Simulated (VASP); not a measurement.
Li4Rh3, 7 atoms in the cell. The cell holds a slab with vacuum, 7 atoms: a = 2.652 Å, b = 2.652 Å, c = 27.980 Å, α = 90.00°, β = 90.00°, γ = 120.00°.  The cell isn't the ideal one: the (0 0 1) slab of LiRh, cut from the database cell, not relaxed.

| Property | Result |
| --- | --- |
| Program | VASP 6.6.1 |
| Task | single point |
| Functional | PBE |
| Potentials or basis | VASP PAW PBE potentials, release 64 (Li_sv, Rh_pv) |
| Cutoff | 520 eV |
| k mesh | 11 × 11 × 1 |
| Occupations | fermi-dirac, width 0.05 eV |
| Spin | no spin polarisation |
| Dipole correction | yes |
| Further INCAR settings | ALGO = Normal; EDIFF = 1e-07; NBANDS = 38 |

Potentials or basis: VASP PAW PBE potentials, release 64 (Li_sv, Rh_pv).

Command:

```sh
$ cat potpaw_PBE.64/Li_sv/POTCAR potpaw_PBE.64/Rh_pv/POTCAR > POTCAR
$ mpirun -np 1 vasp_std > vasp.out
```

Hardware: 1 thread of Intel(R) Xeon(R) Platinum 8488C (Sapphire Rapids), with other jobs on the host.

Problem. Estimate the wall time of this run.

Solution. Wall time 2.3 min on 1 thread of Intel(R) Xeon(R) Platinum 8488C (Sapphire Rapids) (shared host), peak memory 0.31 GiB. Counts: scf iterations 28, k points 16.
